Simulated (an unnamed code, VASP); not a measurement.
One calculation of AlSn, two programs

```xyz
2
Lattice="4.1981 0.0000 0.0000 -2.0991 3.6357 0.0000 0.0000 0.0000 3.3068" Properties=species:S:1:pos:R:3 pbc="T T T"
Sn    0.0049    2.4017    1.6397
Al    0.0147    0.0155   -0.0180
```

Change from the starting cell: atoms moved at random, drawn with an rms of 0.05 Å.

Alike in both runs: task single point; functional PBE; k mesh 7 × 7 × 8; occupations fermi-dirac, width 0.05 eV; no spin polarisation.

```csv
,VASP,unnamed code
version,VASP 6.6.1,unnamed code
potentials or method,"VASP PAW PBE potentials, release 64 (Sn_d, Al)",unnamed-code PAW
plane-wave cutoff (eV),520,420
valence electrons in the cell,17,17
```

The unnamed code gave:

```
gap on the k mesh at the Fermi level (eV)       : none
pressure (GPa)                                  : 0.3
largest component of the traceless stress (GPa) : 0.53
rms of the force components (eV/Å)              : 0.085
```

Question: Which values does VASP return?

Answer: gap on the k mesh at the Fermi level (eV): none; pressure (GPa): 0.2; largest component of the traceless stress (GPa): 0.53; rms of the force components (eV/Å): 0.085.

Atom by atom the forces differ by 0.000 eV/Å (rms over components). A gap of «none» marks a metal or a gap that the smearing closes.

Cost of the runs:

|  | VASP | unnamed code |
| --- | --- | --- |
| wall time | not given | 6.8 s |
| run on | 1 core | 2 threads |
| processor | Intel Xeon 6975P-C (Granite Rapids) | Arm Neoverse V2 |
| launch command | `mpirun -np 1 vasp_std > vasp.out` | `dft run input.yaml --threads 2 --pin off --max-ram 5120MiB --backend cpu --events-out ev --progress --plain --runs-dir out` |

Each run was timed once on a host shared with other jobs, which can slow it. A run may also have computed things that aren't shown. The unnamed code was a development build. These times show the scale of the cost.
